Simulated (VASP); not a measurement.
## SiC (Moissanite): exact exchange and RPA correlation

Aim: total energies of SiC (Moissanite) from exact exchange and RPA correlation, beside cheaper functionals. The scan starts from a database cell, scaled to the smallest volume of the series. The cell is of the wurtzite type, one of the forms listed for this formula. The start is a cell from a database of measured crystal structures.

Method: LDA; plane waves and PAW (Si_GW, C_GW), in the first sound run; inputs show where later runs differ, in VASP 6.6.1.

### 1. The starting structure

Symmetry: P6_3mc, No. 186, hexagonal system. Conventional cell: a = 2.992 Å, b = 2.992 Å, c = 4.910 Å, α = 90.00°, β = 90.00°, γ = 120.00°. Si has 4 C at 1.82 to 1.89 Å nearest. Nearest to C lie 4 Si at 1.82 to 1.89 Å. Farther neighbours are not listed.

### 2. Orbitals, volume ratio 0.92

RPA gives no stress here, so the energy is scanned over volumes, at one cutoff and mesh. Volumes are given as ratios to a reference cell, and this first cell is that cell scaled to 0.92. Each point starts from LDA orbitals, tightly converged.

The input, INCAR:

```
SYSTEM = SiC
PREC = Accurate
ENCUT = 460
EDIFF = 1E-08
NELM = 100
ISMEAR = 0
SIGMA = 0.05
LREAL = .FALSE.
ALGO = Normal
GGA = CA
NBANDS = 14
LORBIT = 11
LWAVE = .TRUE.
LCHARG = .FALSE.
KPAR = 4
```

The input, POSCAR:

```
SiC
1.0
    2.9916832294      0.0000000000      0.0000000000
   -1.4958416147      2.5908736767      0.0000000000
    0.0000000000      0.0000000000      4.9096283948
Si C
2 2
Direct
    0.6666666667      0.3333333333      0.5000000000
    0.3333333333      0.6666666667      0.0000000000
    0.6666666667      0.3333333333      0.8850000000
    0.3333333333      0.6666666667      0.3850000000
```

The input, KPOINTS:

```
Automatic mesh
0
Gamma
6 6 3
0 0 0
```

The projector-augmented-wave data sets are Si_GW and C_GW (LDA family, release 64).

On the command line:

```console
$ mpirun -np 4 vasp_std
```

The program printed:

```text
[banner, memory and clock lines left out]
running    4 mpi-ranks, on    1 nodes
 distrk:  each k-point on    1 cores,    4 groups
 distr:  one band on    1 cores,    1 groups

 POSCAR found type information on POSCAR SiC
 POSCAR found :  2 types and       4 ions
 LDA part: xc-table for (Slater(with rela. corr.)+CA(PZ))
 , standard interpolation
 POSCAR, INCAR and KPOINTS ok, starting setup
 FFT: planning ... GRIDC
 FFT: planning ... GRID_SOFT
 FFT: planning ... GRID
 WAVECAR not read
 entering main loop
       N       E                     dE             d eps       ncg     rms          rms(c)
DAV:   1     0.265823678227E+02    0.26582E+02   -0.72446E+03   480   0.976E+02
DAV:   2    -0.345053480383E+02   -0.61088E+02   -0.53778E+02   578   0.226E+02
DAV:   3    -0.376982720101E+02   -0.31929E+01   -0.31587E+01   554   0.445E+01
DAV:   4    -0.378225459685E+02   -0.12427E+00   -0.12413E+00   612   0.107E+01
DAV:   5    -0.378250736266E+02   -0.25277E-02   -0.25265E-02   536   0.142E+00    0.109E+01
DAV:   6    -0.333202986207E+02    0.45048E+01   -0.98014E+00   536   0.261E+01    0.322E+00
DAV:   7    -0.331482754229E+02    0.17202E+00   -0.15068E+00   612   0.902E+00    0.168E+00
DAV:   8    -0.331034646694E+02    0.44811E-01   -0.16145E-01   596   0.370E+00    0.446E-01
DAV:   9    -0.330961495498E+02    0.73151E-02   -0.21962E-02   570   0.121E+00    0.863E-02
DAV:  10    -0.330961638468E+02   -0.14297E-04   -0.29956E-03   628   0.411E-01    0.424E-02
DAV:  11    -0.330961374775E+02    0.26369E-04   -0.14864E-04   572   0.118E-01    0.845E-03
DAV:  12    -0.330961365190E+02    0.95844E-06   -0.11477E-05   654   0.313E-02    0.274E-03
DAV:  13    -0.330961362735E+02    0.24550E-06   -0.77228E-07   666   0.751E-03    0.496E-04
DAV:  14    -0.330961362780E+02   -0.44241E-08   -0.26293E-08   486   0.150E-03
   1 F= -.33096136E+02 E0= -.33096136E+02  d E =-.602665E-12
 writing wavefunctions
```

The job ended after 3 s (4 MPI ranks of Intel Xeon Platinum 8259CL at 2.50GHz (Skylake/Cascade Lake), shared host; peak memory 0.52 GiB; 10 s of CPU time).

Lines that name or quote the potential files are left out of all logs, and their timing lines are given in words.

OUTCAR, selected parts (step 2):

```text
ion  position               nearest neighbor table
   1  0.667  0.333  0.500-   4 1.82   4 1.82   4 1.82   3 1.89   2 3.00   2 3.00   2 3.00   2 3.00
                             2 3.00   2 3.00
   2  0.333  0.667  0.000-   3 1.82   3 1.82   3 1.82   4 1.89   1 3.00   1 3.00   1 3.00   1 3.00
                             1 3.00   1 3.00
   3  0.667  0.333  0.885-   2 1.82   2 1.82   2 1.82   1 1.89
   4  0.333  0.667  0.385-   1 1.82   1 1.82   1 1.82   2 1.89

  LATTYP: Found a hexagonal cell.
 ALAT       =     2.9916832294
 C/A-ratio  =     1.6410923277

 Subroutine GETGRP returns: Found 12 space group operations
 (whereof  6 operations were pure point group operations)

The static configuration has the point symmetry C_3v.
 The point group associated with its full space group is C_6v.

 Found     14 irreducible k-points:

   k-points           NKPTS =     14   k-points in BZ     NKDIM =     14   number of bands    NBANDS=     14

   dimension x,y,z NGX =    24 NGY =   24 NGZ =   36
   dimension x,y,z NGXF=    48 NGYF=   48 NGZF=   72

   ENCUT  =  460.0 eV  33.81 Ry    5.81 a.u.   5.23  5.23  8.59*2*pi/ulx,y,z

   NELECT =      16.0000    total number of electrons

 k-points in reciprocal lattice and weights: Automatic mesh
   0.00000000  0.00000000  0.00000000       0.009
   0.16666667 -0.00000000  0.00000000       0.056
   0.33333333  0.00000000  0.00000000       0.056
   0.50000000  0.00000000  0.00000000       0.028
   0.16666667  0.16666667  0.00000000       0.056
   0.33333333  0.16666667  0.00000000       0.111
   0.33333333  0.33333333  0.00000000       0.019
   0.00000000  0.00000000  0.33333333       0.019
   0.16666667 -0.00000000  0.33333333       0.111
[...]
0.33333333  0.16666667  0.33333333       0.222
   0.33333333  0.33333333  0.33333333       0.037

 average (electrostatic) potential at core
       1 -64.6634       2 -64.6634       3 -48.1549       4 -48.1549

 E-fermi :   9.2219

 k-point     1 :       0.0000    0.0000    0.0000
  band No.  band energies     occupation
    ...
      4       7.4060      2.00000
      5       7.4060      2.00000
      6       8.7297      2.00000
      7       8.7297      2.00000
      8       8.9990      2.00000
      9      14.3255      0.00000
     10      15.8669      0.00000
     11      15.8881      0.00000
     12      15.8881      0.00000
     13      17.2524      0.00000
    ...

 k-point     2 :       0.1667   -0.0000    0.0000
  band No.  band energies     occupation
    ...
      4       5.1637      2.00000
      5       6.6715      2.00000
      6       7.1949      2.00000
      7       8.4386      2.00000
      8       8.6203      2.00000
      9      14.0334      0.00000
     10      16.0098      0.00000
     11      16.5031      0.00000
     12      16.7206      0.00000
     13      16.8520      0.00000
    ...

 k-point     3 :       0.3333    0.0000    0.0000
  band No.  band energies     occupation
    ...
      4       2.1631      2.00000
      5       4.3278      2.00000
      6       5.6715      2.00000
      7       7.1248      2.00000
      8       7.7921      2.00000
      9      12.3081      0.00000
     10      13.8737      0.00000
     11      16.6942      0.00000
     12      16.8078      0.00000
     13      17.8339      0.00000
    ...

  Total        4.6106197      4.6106197      2.6833933      0.0000000      0.0000000     -0.0000000
  in kB      194.1151438    194.1151438    112.9755435      0.0000000      0.0000000     -0.0000000
  external PRESSURE =     167.0686103 kB  Pullay stress =       0.0000000 kB

  energy-cutoff  :      460.00
  volume of cell :       38.05
      direct lattice vectors                 reciprocal lattice vectors
     2.991683229  0.000000000  0.000000000     0.334259988  0.192985094  0.000000000
    -1.495841615  2.590873677  0.000000000     0.000000000  0.385970188  0.000000000
     0.000000000  0.000000000  4.909628395     0.000000000  0.000000000  0.203681403

 POSITION                                       TOTAL-FORCE (eV/Angst)
 -----------------------------------------------------------------------------------
      1.49584      0.86362      2.45481        -0.000000     -0.000000      0.873824
     -0.00000      1.72725      0.00000         0.000000      0.000000      0.873824
      1.49584      0.86362      4.34502        -0.000000      0.000000     -0.873824
     -0.00000      1.72725      1.89021         0.000000     -0.000000     -0.873824
 -----------------------------------------------------------------------------------
    total drift:                               -0.000000      0.000000      0.000473

  FREE ENERGIE OF THE ION-ELECTRON SYSTEM (eV)
  ---------------------------------------------------
  free  energy   TOTEN  =       -33.0961362780 eV

  energy  without entropy=      -33.0961362780  energy(sigma->0) =      -33.09613628

 total charge
# of ion       s       p       d       tot
------------------------------------------
    1        0.700   1.015   0.250   1.966
    2        0.700   1.015   0.250   1.966
    3        0.813   1.762   0.000   2.575
    4        0.813   1.762   0.000   2.575
--------------------------------------------------
tot          3.026   5.555   0.500   9.081

[... 3 further parts left out ...]
```

The gap is read on the k-mesh alone, so it is an upper bound where the band edges lie off the mesh.

A gap read on the k-mesh alone can miss the band edges.

This step gave:

| Item | Value |
| --- | --- |
| free energy (TOTEN) | -33.10 eV |
| Fermi energy | 9.222 eV |
| pressure | 16.71 GPa |
| gap on the k-mesh | 2.040 eV |
| least direct gap on the k-mesh | 4.149 eV |

The printed pressure carries a basis-set error: in the mean of the scan, the starting functional's lies 0.9 GPa under the slope of its energy curve.

### 3. Exact exchange, volume ratio 0.92

This step: Hartree-Fock energy on LDA orbitals; plane waves and PAW (Si_GW, C_GW) (VASP 6.6.1).

The Hartree-Fock energy is evaluated once on these orbitals (ALGO = Eigenval, NELM = 1), without letting them relax. It uses the mesh of the correlation step, and the total energy is their sum.

The input, INCAR:

```
SYSTEM = SiC
PREC = Accurate
ENCUT = 460
ISMEAR = 0
SIGMA = 0.05
LREAL = .FALSE.
GGA = CA
NBANDS = 14
ALGO = Eigenval
NELM = 1
LHFCALC = .TRUE.
AEXX = 1
ALDAC = 0
AGGAC = 0
PRECFOCK = Normal
LWAVE = .FALSE.
LCHARG = .FALSE.
```

POSCAR is that of step 2.

KPOINTS is that of step 2.

The run starts from files that an earlier step left in the folder.

On the command line:

```console
$ mpirun -np 4 vasp_std
```

The program printed:

```text
[banner, memory and clock lines left out]
running    4 mpi-ranks, on    1 nodes
 distrk:  each k-point on    4 cores,    1 groups
 distr:  one band on    1 cores,    4 groups

 POSCAR found type information on POSCAR SiC
 POSCAR found :  2 types and       4 ions
 LDA part: xc-table for (Slater(with rela. corr.)+CA(PZ))
 , standard interpolation
|                                                                             |
|           W    W    AA    RRRRR   N    N  II  N    N   GGGG   !!!           |
|           W    W   A  A   R    R  NN   N  II  NN   N  G    G  !!!           |
|           W    W  A    A  R    R  N N  N  II  N N  N  G       !!!           |
|           W WW W  AAAAAA  RRRRR   N  N N  II  N  N N  G  GGG   !            |
|           WW  WW  A    A  R   R   N   NN  II  N   NN  G    G                |
|           W    W  A    A  R    R  N    N  II  N    N   GGGG   !!!           |
|                                                                             |
|     The number of bands has been changed from the values supplied in        |
|     The orbitals not found in the WAVECAR file will be initialized with     |
|     random numbers, which is usually adequate. For correlated               |
|     calculations, however, you should redo the groundstate calculation.     |
|     I found NBANDS = 14. Now, NBANDS = 16.                                  |
|                                                                             |

 found WAVECAR, reading the header
  number of bands has changed, file:    14 present:    16
  trying to continue reading WAVECAR, but it might fail
 POSCAR, INCAR and KPOINTS ok, starting setup
 FFT: planning ... GRIDC
 FFT: planning ... GRID_SOFT
 FFT: planning ... GRID
 reading WAVECAR
 random initialization beyond band           14
 the WAVECAR file was read successfully
 initial charge from wavefunction
 entering main loop
       N       E                     dE             d eps       ncg     rms          rms(c)
EIG:   1    -0.497945500363E+02   -0.49795E+02    0.00000E+00     0   0.000E+00
   1 F= -.49794550E+02 E0= -.49794550E+02  d E =-.126597E-15
```

The job ended after 29 s (4 MPI ranks; peak memory 0.45 GiB; 1.9 min of CPU time).

Parts of OUTCAR (step 3):

```text
 Found     14 irreducible k-points:

   k-points           NKPTS =     14   k-points in BZ     NKDIM =    108   number of bands    NBANDS=     16

   NELECT =      16.0000    total number of electrons

  exchange ACFDT corr.  =        -0.00000000  see jH, gK, PRB 81, 115126

 E-fermi :   9.2652

 k-point     1 :       0.0000    0.0000    0.0000
  band No.  band energies     occupation
    ...
      4       4.3633      2.00000
      5       4.3633      2.00000
      6       6.1901      2.00000
      7       6.1901      2.00000
      8       6.6661      2.00000
      9      20.0594      0.00000
     10      21.9894      0.00000
     11      21.9944      0.00000
     12      21.9944      0.00000
     13      23.7118      0.00000
    ...

 k-point     2 :       0.1667   -0.0000    0.0000
  band No.  band energies     occupation
    ...
      4       1.4069      2.00000
      5       3.4078      2.00000
      6       4.0482      2.00000
      7       5.7779      2.00000
      8       6.1897      2.00000
      9      19.6424      0.00000
     10      22.2932      0.00000
     11      22.8075      0.00000
     12      23.1098      0.00000
     13      23.3345      0.00000
    ...

 POSITION                                       TOTAL-FORCE (eV/Angst)
 -----------------------------------------------------------------------------------
      1.49584      0.86362      2.45481         0.000000     -0.000000      0.925635
     -0.00000      1.72725      0.00000        -0.000000      0.000000      0.925635
      1.49584      0.86362      4.34502         0.000000     -0.000000     -0.925635
     -0.00000      1.72725      1.89021        -0.000000      0.000000     -0.925635
 -----------------------------------------------------------------------------------
    total drift:                                0.000000      0.000000      0.100720

  FREE ENERGIE OF THE ION-ELECTRON SYSTEM (eV)
  ---------------------------------------------------
  free  energy   TOTEN  =       -49.7945500363 eV

  energy  without entropy=      -49.7945500363  energy(sigma->0) =      -49.79455004

[... 8 parts as in an earlier step ...]

[... 5 further parts left out ...]
```

Numbers from this step:

```yaml
free_energy_toten: -49.79 eV
```

The Hartree-Fock energy on these orbitals is -12.4486 eV an atom.

### 4. Empty bands, volume ratio 0.92

This step: LDA; plane waves and PAW (Si_GW, C_GW) (VASP 6.6.1).

ALGO = Exact makes the empty bands from the converged ground state in one step. LOPTICS writes the k-derivatives of the orbitals (WAVEDER), which give the long-wavelength limit of the screening.

The input, INCAR:

```
SYSTEM = SiC
PREC = Accurate
ENCUT = 460
ISMEAR = 0
SIGMA = 0.05
LREAL = .FALSE.
GGA = CA
NBANDS = 868
ALGO = Exact
NELM = 1
LWAVE = .TRUE.
LCHARG = .FALSE.
LOPTICS = .TRUE.
NEDOS = 1000
CSHIFT = 0.1
```

POSCAR is that of step 3.

KPOINTS is that of step 3.

On the command line:

```console
$ mpirun -np 4 vasp_std
```

The program printed:

```text
[banner, memory and clock lines left out]
running    4 mpi-ranks, on    1 nodes
 distrk:  each k-point on    4 cores,    1 groups
 distr:  one band on    1 cores,    4 groups

 POSCAR found type information on POSCAR SiC
 POSCAR found :  2 types and       4 ions
 LDA part: xc-table for (Slater(with rela. corr.)+CA(PZ))
 , standard interpolation
 found WAVECAR, reading the header
  number of bands has changed, file:    14 present:   868
  trying to continue reading WAVECAR, but it might fail
 POSCAR, INCAR and KPOINTS ok, starting setup
 FFT: planning ... GRIDC
 FFT: planning ... GRID_SOFT
 FFT: planning ... GRID
 reading WAVECAR
 random initialization beyond band           14
 the WAVECAR file was read successfully
 initial charge from wavefunction
 entering main loop
       N       E                     dE             d eps       ncg     rms          rms(c)
DIA:   1    -0.330961362846E+02   -0.33096E+02    0.00000E+00     0   0.000E+00
   1 F= -.33096136E+02 E0= -.33096136E+02  d E =-.261661E-30
 writing wavefunctions
 optical routines
 imaginary and real dielectric function
 recalculating local potential from charge density
 direction            1
 direction            2
 direction            3
```

Elapsed: 11 s, on 4 MPI ranks; peak memory 0.77 GiB; 43 s of CPU time.

Parts of OUTCAR (step 4):

```text
 Found     14 irreducible k-points:

   k-points           NKPTS =     14   k-points in BZ     NKDIM =     14   number of bands    NBANDS=    868

   NELECT =      16.0000    total number of electrons

 E-fermi :   9.3932

 k-point     1 :       0.0000    0.0000    0.0000
  band No.  band energies     occupation
    ...
      4       7.4060      2.00000
      5       7.4060      2.00000
      6       8.7297      2.00000
      7       8.7297      2.00000
      8       8.9989      2.00000
      9      14.3255      0.00000
     10      15.8668      0.00000
     11      15.8881      0.00000
     12      15.8881      0.00000
     13      17.2524      0.00000
    ...

 k-point     2 :       0.1667   -0.0000    0.0000
  band No.  band energies     occupation
    ...
      4       5.1637      2.00000
      5       6.6715      2.00000
      6       7.1948      2.00000
      7       8.4386      2.00000
      8       8.6202      2.00000
      9      14.0335      0.00000
     10      16.0098      0.00000
     11      16.5031      0.00000
     12      16.7205      0.00000
     13      16.8520      0.00000
    ...

  Total        4.6108395      4.6108395      2.6836286      0.0000000      0.0000000     -0.0000000
  in kB      194.1243951    194.1243951    112.9854535      0.0000000      0.0000000     -0.0000000
  external PRESSURE =     167.0780813 kB  Pullay stress =       0.0000000 kB

 POSITION                                       TOTAL-FORCE (eV/Angst)
 -----------------------------------------------------------------------------------
      1.49584      0.86362      2.45481        -0.000000      0.000000      0.873820
     -0.00000      1.72725      0.00000         0.000000      0.000000      0.873820
      1.49584      0.86362      4.34502        -0.000000      0.000000     -0.873820
     -0.00000      1.72725      1.89021         0.000000      0.000000     -0.873820
 -----------------------------------------------------------------------------------
    total drift:                               -0.000000      0.000000      0.000452

  FREE ENERGIE OF THE ION-ELECTRON SYSTEM (eV)
  ---------------------------------------------------
  free  energy   TOTEN  =       -33.0961362846 eV

  energy  without entropy=      -33.0961362846  energy(sigma->0) =      -33.09613628

 plasma frequency squared (from intraband transitions) (eV^2)
  --------------------------------------------------------------------------------------
       0.000       0.000       0.000
       0.000       0.000       0.000
       0.000       0.000       0.000

[... 8 parts as in an earlier step ...]

[... 5 further parts left out ...]
```

WAVECAR now holds 868 bands for 16 electrons. Its independent-particle dielectric tensor has xx, yy, zz = 7.4, 7.4, 8.1 on this mesh, which isn't tested for convergence in mesh or bands and lacks local fields.

(Part 1 of 7 ends here.)

[Lines on the potential files, build, host, timing and source positions are cut from VASP's logs without a mark.]

[Logs are printed without paths, hosts, clocks, repeated set-up lines and the standing remarks that a program may print on its own settings, such as how far it seeks lower states.]

[Hosts, paths, dates, database ids (printed as entryN), source tags and the programs' standing remarks are cut or masked in the printed files.]

[Pressures printed for these runs are not shown converged in the cutoff: they can be off by several GPa and have the wrong sign.]
